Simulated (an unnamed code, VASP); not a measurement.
# GaNi in two plane-wave programs

Wanted: the spread between two codes on one cell, functional and k mesh.

Program: the unnamed code. Level of theory: plane waves, with VASP 6.6.1 beside it; relaxation of cell and atoms at r2SCAN. Results are calculated unless marked as measured.

The database entry behind the starting cell differs from later determinations by our own check (about 0.2 % long), so it need not match the best structure at ambient conditions.

## 1. Starting point

It takes space group Pm-3m (No. 221, cubic). Conventional cell: a = 2.886 Å, b = 2.886 Å, c = 2.886 Å, α = 90.00°, β = 90.00°, γ = 90.00°. Ga has 8 Ni at 2.50 Å nearest. Nearest to Ni lie 8 Ga at 2.50 Å. Farther neighbours are not listed.

## 2. The unnamed code: relaxation of cell and atoms, r2SCAN

The unnamed code runs on its default PAW (the set named soft_2) files.

The relaxed volume is the usual yardstick between codes: its relative difference is about their pressure difference at one cell divided by the bulk modulus.

Contents of input.yaml:

```yaml
crystal:
  lattice:
    - [2.886, 0.0, 0.0]
    - [0.0, 2.886, 0.0]
    - [0.0, 0.0, 2.886]
  atoms:
    - { symbol: Ga, position: [0.0, 0.0, 0.0] }
    - { symbol: Ni, position: [0.5, 0.5, 0.5], spin: 1.0 }
hamiltonian:
  xc: r2scan
  pseudopotentials: { kind: paw }
magnetization:
  spin_polarized: true
kpoints:
  mp_grid: { grid: [7, 7, 7] }
scf:
  occupations: { method: fermi_dirac, width: 0.05 }
relax:
  f_tol: 0.01
  max_steps: 60
  cell: { stress_tol: 0.05 }
output:
  forces: true
  stress: true
```

Command:

```console
$ dft run input.yaml --threads 4 --pin off --max-ram 9216MiB --backend cpu --events-out ev --progress --plain --runs-dir out
```

Numbers of over 12 decimals in the logs are rounded to 6 here.

Log:

```text
Engine: dft, aarch64-unknown-linux-gnu
Pseudopotentials: kind: paw
Pseudopotential: Ga, paw, valence charge 13, recommended cutoff 500 eV (meta_gga), Ga.paw
Pseudopotential: Ni, paw, valence charge 18, recommended cutoff 500 eV (meta_gga), Ni.paw
Functional definition: r2SCAN
  parameter k0 = 0.174
  parameter k1 = 0.065
  parameter a1 = 4.9479
  exchange = r2scan_x(k0 = k0, k1 = k1, a1 = a1)
  correlation = r2scan_c
Crystal: 2 atoms, lattice volume = 24.037 Å³
Basis set: ecut = 500 eV, 619 PW (Γ), exchange–correlation on 96×96×96 points (64 copies of the dense FFT grid, shifted against one another)
Bands: 20, of which v1, the nominal top of the filled ones, is band 16 counted from 1 (15 counted from 0)
Symmetry: 48 space group operations
Space group: Pm-3m (ITA 221), of the structure as read, at distance tolerance 2.9e-5 Å
Magnetic group: BNS 221.92 (UNI 1594), of the structure as read, at distance tolerance 2.9e-5 Å
k-points: 20 of 343
Non-local potential: Ga, projectors of the file, l = 0: 2, l = 1: 2, l = 2: 3, l = 3: 1
Non-local potential: Ni, projectors of the file, l = 0: 3, l = 1: 2, l = 2: 3, l = 3: 1
PAW form: soft (Blöchl's): semilocal exchange-correlation on the pseudo side does not see the compensation charge
PAW frozen core: Ga, regenerated for the run's functional (the file was generated under x = pbe(κ = 0.804, μ = 0.219515), c = pbe(β = 0.066725))
PAW frozen core: Ni, regenerated for the run's functional (the file was generated under x = pbe(κ = 0.804, μ = 0.219515), c = pbe(β = 0.066725))
PAW one-centre angular grid: Ga, 590 points (default); XC on 160 Gauss nodes
PAW one-centre angular grid: Ni, 590 points (default); XC on 160 Gauss nodes
Initial density: superposition of atomic densities (chi_scale 0.1, normalization cell)
Starting moments: Σ|m| = 1 μB on 1 of 2 sites
Initial wavefunctions: pseudopotential atomic-orbital guess
Functional: x = r2scan, c = r2scan; τ floored in thin density (d = 2e-4 eV/Å³)
iter 1 solved again at ethr=1.05e-3 eV; its pass at ethr=3.10e-3 eV (dr2=3.24e-1 eV) is discarded
SCF iter   1: F=—  HF=-9634.357074 eV  |F-HF|=—  |Δ(HF+E_count)|=         —  Δρ=4.64e-2 (↑2.10e-2 ↓4.64e-2)  dr2=5.29e-1  dr2_τ=7.54e-3  dr2_m=1.34e-1  M=0.614 μB ∫|m|=0.726 μB  β_m=0.78  ethr=1.05e-3  ⟨swp⟩=3.8  Hψ=5157  notcnv=0
Mixer restart at iter 1: flushing history
preconditioner: auto → none  [metal: Δε(μ)=0.053 eV  Ē_g=15.056 eV  σ=0.050 eV  W_gap=0.26  n_scr=6 (ndim 8)  ℏωp=36.3 eV  f_vac=0.000  D(μ)=1.76/eV (n_scr^D=18)  sad-step TF]
SCF iter   2: F=—  HF=-9634.765880 eV  |F-HF|=—  |Δ(HF+E_count)|=   4.09e-1  Δρ=2.17e-2 (↑1.51e-2 ↓2.17e-2)  dr2=2.94e-1  dr2_τ=1.53e-3  dr2_m=9.75e-3  M=0.597 μB ∫|m|=0.700 μB  β_m=0.99  ethr=1.05e-3  ⟨swp⟩=4.5  Hψ=1639  notcnv=0  defer=4  κ⁻¹=1.0e0(r=1)
SCF iter   3: F=—  HF=-9635.730959 eV  |F-HF|=—  |Δ(HF+E_count)|=         —  Δρ=6.72e-2 (↑2.85e-2 ↓6.72e-2)  dr2=4.21e-1  dr2_τ=2.25e-3  dr2_m=4.77e-1  M=0.155 μB ∫|m|=0.286 μB  β_m=0.41  ethr=9.50e-4  ⟨swp⟩=2.8  Hψ=1341  notcnv=0  defer=10
Mixer restart at iter 3: flushing history
SCF iter   4: F=—  HF=-9636.053237 eV  |F-HF|=—  |Δ(HF+E_count)|=   3.22e-1  Δρ=3.92e-2 (↑3.92e-2 ↓2.91e-2)  dr2=3.21e-2  dr2_τ=1.18e-3  dr2_m=2.43e-1  M=0.120 μB ∫|m|=0.230 μB  β_m=0.43  ethr=9.50e-4  ⟨swp⟩=3.0  Hψ=1324  notcnv=0  defer=10  κ⁻¹=1.0e0(r=1)
SCF iter   5: F=—  HF=-9636.095040 eV  |F-HF|=—  |Δ(HF+E_count)|=   4.18e-2  Δρ=3.41e-2 (↑1.24e-2 ↓3.41e-2)  dr2=1.18e-1  dr2_τ=5.87e-4  dr2_m=1.12e-1  M=0.092 μB ∫|m|=0.176 μB  β_m=0.30  ethr=1.04e-4  ⟨swp⟩=3.0  Hψ=1886  notcnv=0  defer=12  κ⁻¹=1.0e-1(r=2)
SCF iter   6: F=—  HF=-9636.258849 eV  |F-HF|=—  |Δ(HF+E_count)|=   1.64e-1  Δρ=2.31e-3 (↑1.47e-3 ↓2.31e-3)  dr2=1.41e-3  dr2_τ=1.77e-5  dr2_m=2.96e-4  M=0.036 μB ∫|m|=0.079 μB  β_m=0.30  ethr=1.04e-4  ⟨swp⟩=3.0  Hψ=1726  notcnv=0  defer=12  κ⁻¹=5.1e-4(r=3)
SCF iter   7: F=—  HF=-9636.283112 eV  |F-HF|=—  |Δ(HF+E_count)|=   2.43e-2  Δρ=3.73e-3 (↑1.24e-3 ↓3.73e-3)  dr2=1.37e-3  dr2_τ=8.19e-6  dr2_m=1.26e-3  M=0.025 μB ∫|m|=0.055 μB  β_m=0.30  ethr=4.56e-6  ⟨swp⟩=2.0  Hψ=1726  notcnv=0  defer=12  κ⁻¹=1.2e-4(r=4)
SCF iter   8: F=—  HF=-9636.291703 eV  |F-HF|=—  |Δ(HF+E_count)|=   8.59e-3  Δρ=1.24e-3 (↑1.24e-3 ↓9.08e-4)  dr2=1.63e-4  dr2_τ=2.34e-6  dr2_m=1.96e-4  M=0.004 μB ∫|m|=0.016 μB  β_m=0.30  ethr=4.40e-6  ⟨swp⟩=2.0  Hψ=1586  notcnv=0  defer=12  κ⁻¹=1.9e-5(r=5)
SCF iter   9: F=—  HF=-9636.292137 eV  |F-HF|=—  |Δ(HF+E_count)|=   4.35e-4  Δρ=5.43e-4 (↑4.04e-4 ↓5.43e-4)  dr2=1.68e-5  dr2_τ=9.86e-7  dr2_m=3.92e-5  M=0.002 μB ∫|m|=0.009 μB  β_m=0.30  ethr=5.27e-7  ⟨swp⟩=2.2  Hψ=1336  notcnv=0  defer=12  κ⁻¹=1.3e-5(r=6)
SCF iter  10: F=—  HF=-9636.292264 eV  |F-HF|=—  |Δ(HF+E_count)|=   1.27e-4  Δρ=1.09e-4 (↑9.57e-5 ↓1.09e-4)  dr2=4.66e-7  dr2_τ=1.36e-8  dr2_m=2.04e-6  M=0.002 μB ∫|m|=0.005 μB  β_m=0.30  ethr=5.43e-8  ⟨swp⟩=2.0  Hψ=1424  notcnv=0  defer=12  κ⁻¹=3.9e-7(r=7)
SCF iter  11: F=—  HF=-9636.292343 eV  |F-HF|=—  |Δ(HF+E_count)|=   7.90e-5  Δρ=1.27e-4 (↑1.27e-4 ↓8.23e-5)  dr2=5.51e-7  dr2_τ=2.21e-8  dr2_m=2.39e-6  M=0.001 μB ∫|m|=0.002 μB  β_m=0.30  ethr=1.50e-9  ⟨swp⟩=3.0  Hψ=1966  notcnv=0  defer=12  κ⁻¹=1.7e-7(r=8)
SCF iter  12: F=—  HF=-9636.292345 eV  |F-HF|=—  |Δ(HF+E_count)|=   2.22e-6  Δρ=3.21e-5 (↑3.21e-5 ↓2.08e-5)  dr2=5.17e-7  dr2_τ=1.34e-9  dr2_m=2.11e-8  M=-0.000 μB ∫|m|=0.000 μB  β_m=0.30  ethr=1.50e-9  ⟨swp⟩=2.8  Hψ=1471  notcnv=0  defer=12  κ⁻¹=3.1e-8(r=8)
SCF iter  13: F=—  HF=-9636.292348 eV  |F-HF|=—  |Δ(HF+E_count)|=   2.77e-6  Δρ=1.39e-5 (↑7.61e-6 ↓1.39e-5)  dr2=3.13e-8  dr2_τ=1.30e-10  dr2_m=1.82e-8  M=-0.000 μB ∫|m|=0.000 μB  β_m=1.00  ethr=1.50e-9  ⟨swp⟩=2.0  Hψ=1408  notcnv=0  defer=12  κ⁻¹=1.3e-8(r=8)
SCF iter  14: F=—  HF=-9636.292348 eV  |F-HF|=—  |Δ(HF+E_count)|=   6.46e-8  Δρ=1.74e-6 (↑1.32e-6 ↓1.74e-6)  dr2=4.08e-10  dr2_τ=7.61e-12  dr2_m=2.71e-10  M=-0.000 μB ∫|m|=0.000 μB  β_m=0.64  ethr=1.01e-10  ⟨swp⟩=2.1  Hψ=1327  notcnv=0  defer=12  κ⁻¹=1.5e-7(r=8)
SCF iter  15: F=-9636.292348 eV  HF=-9636.292348 eV  |F-HF|=1.13e-8  |Δ(HF+E_count)|=   6.53e-9  Δρ=4.81e-6 (↑4.81e-6 ↓4.27e-6)  dr2=1.43e-8  dr2_τ=1.87e-11  dr2_m=2.11e-11  M=-0.000 μB ∫|m|=0.000 μB  ethr=1.32e-12  ⟨swp⟩=1.5  Hψ=2447  notcnv=0
WARN: the starting moments were not kept: the SCF closed with an absolute magnetisation of 1.5e-5 μB, where they sum to 1 μB in size (1 site). That is at most 0.1 of that sum. Measured as dr2_m measures the in/out step, that magnetisation stands 5.3e-10 eV from none, at or under the dr2_threshold of 1.0e-7 eV: it is no larger than a step whose dr2_m would equal this threshold. The system may hold no moment; this SCF  [...]
SCF 1 converged in 15 iterations: F = -9636.292348 eV  dr2 = 1.43e-8
  greatest PAW one-centre occupation: 1.002 electrons in one spin orbital (limit 2), on the Ni atom at site 1 (counted from 0), in its partial waves of l = 1
relax step   1: F+E_penalty+E_count = -9636.29234806 eV  Δ(F+E_penalty+E_count) = +0.000e0 eV  max|allowed force component| = 1.707e-28 eV/Å  Δτ_max = 0.0000 Å  P = -1.476 GPa  Ω = 24.037 Å³  (15 SCF iters, dr2 threshold 1.00e-7 eV, accepted)
[...]
relax step   2: F+E_penalty+E_count = -9636.29330034 eV  Δ(F+E_penalty+E_count) = -9.523e-4 eV  max|allowed force component| = 5.930e-29 eV/Å  Δτ_max = 0.0000 Å  P = -0.518 GPa  Ω = 23.904 Å³  energy of the carried Pulay correction = +1.223e-4 eV  (9 SCF iters, dr2 threshold 2.00e-7 eV, accepted)
[...]
relax step   3: F+E_penalty+E_count = -9636.29347968 eV  Δ(F+E_penalty+E_count) = -1.793e-4 eV  max|allowed force component| = 8.464e-30 eV/Å  Δτ_max = 0.0000 Å  P = +0.008 GPa  Ω = 23.833 Å³  energy of the carried Pulay correction = +1.882e-4 eV  (9 SCF iters, dr2 threshold 2.00e-7 eV, accepted)
[...]
relax step   4: F+E_penalty+E_count = -9636.29324888 eV  Δ(F+E_penalty+E_count) = +2.308e-4 eV  max|allowed force component| = 1.989e-30 eV/Å  Δτ_max = 0.0000 Å  P = +0.001 GPa  Ω = 23.833 Å³  stress off target by 1.20e-3 GPa  SCF on the basis re-selected at this cell (its energy is not comparable with the rows above)  (12 SCF iters)
basis re-selected at this cell: Δ(F+E_penalty+E_count) = +2.308e-4 eV, ΔP = -0.007 GPa vs the last step (what re-selecting the basis moved, of the pressure what is left beyond the Pulay correction that the steps carried, after the strain that the cell walked since its last selection, with what the two solves' SCF thresholds leave and, on support functions, any second-order correction that the steps lacked; it is no m [...]
SCF converged after 12 iterations
Stability not checked: this state was not tested for a lower state beside it, because the mixer in use, unlike msr1, does not test its closes by its own steps (another_mixer; see scf.mixing.algorithm and scf.lower_state_search)
Magnetization: -0.0000 μB (15.5000 up, 15.5000 down)
Absolute magnetization: 0.0000 μB (∫|ρ↑−ρ↓|, with the PAW one-centre terms)
Spin contamination: 0.0000 ħ² per cell (⟨S²⟩ above its minimum at these occupations)
Per-site moments (μB) at R_I (Å): [(6.336986423596764e-10, 1.028051), (-1.232556147384183e-9, 1.028051)]
Free energy (F): -9636.293249 eV
Harris-Foulkes:  -9636.293249 eV  (|F-HF|=9.09e-12)
Internal energy: -9636.286395 eV  (E = F + TS)
E sigma→0 (E₀):  -9636.289822 eV
Entropy (-TS):   -0.006854 eV (-3.427 meV/atom)
Fermi energy:    16.920996 eV
--- Per-component energies (eV) ---
  E_band       = -290.437780
  E_kinetic    = 402.741220
  E_local      = -5150.344325  (includes V_loc(G=0)·N_el)
  E_nonlocal   = 1073.942629
  E_hartree    = 2273.876369
  E_xc         = -141.962586
  E_vxc        = -178.079694  (∫ρ·V_xc dr)
  E_paw        = -3655.065896  (= ΣΔE_a)
  E_vpaw       = -998.503651  (= ΣTr[D̂ρ^β])
  E_aug_tail   = 0.000210  (compensation charges beyond the density's cutoff)
  E_vtau       = 12.053335  (kinetic-family band-sum trace: ∫τ·v_τ [+ j·A + Jᵃ·Aᵃ] dr)
  E_ewald      = -4438.520877
  E_core_change = -0.953138  (= ΣΔE_core)
  E_smearing   = -0.006854  (= −TS)
  E_closure    = -0.000000  (closes the sum)
  Σ components = -9636.293249   (vs F -9636.293249, Δ=0.00e0)
--- Forces (eV/Å), atoms counted from 1 ---
  atom   1  Ga    -0.00000000     0.00000000    -0.00000000
  atom   2  Ni     0.00000000    -0.00000000    -0.00000000
  max |Σ_I F_I| component: 4.44e-30 eV/Å
--- Stress (GPa, compression-positive) ---
        0.001204      -0.000000      -0.000000
       -0.000000       0.001204       0.000000
        0.000000       0.000000       0.001204
  P = ⅓ Tr σ = 0.0012 GPa (0.012 kbar)
--- Relaxed structure (3 steps of the walk, 3 accepted, 1 SCFs on fresh bases) ---
  F+E_penalty+E_count = -9636.29324888 eV   max|allowed force component| = 1.989e-30 eV/Å   (the final SCF, on the basis selected at the relaxed cell)
  cell:  # Å, volume = 23.8331 Å³
    - [2.877797, 0, 0]
    - [0, 2.877797, 0]
    - [0, 0, 2.877797]
  atoms:
    - { symbol: Ga, position: [0, 0, 0] }
    - { symbol: Ni, position: [0.5, 0.5, 0.5] }
```

Wall time 6 s (4 threads of Arm Neoverse V2, shared host); peak memory 0.38 GiB.

(Continued in part 2 of 2.)

[Lines on the potential files, build, host, timing and source positions are cut from VASP's logs without a mark.]

[Logs are printed without paths, hosts, clocks, repeated set-up lines and the standing remarks that a program may print on its own settings, such as how far it seeks lower states.]

[Hosts, paths, dates, database ids (printed as entryN), source tags and the programs' standing remarks are cut or masked in the printed files.]
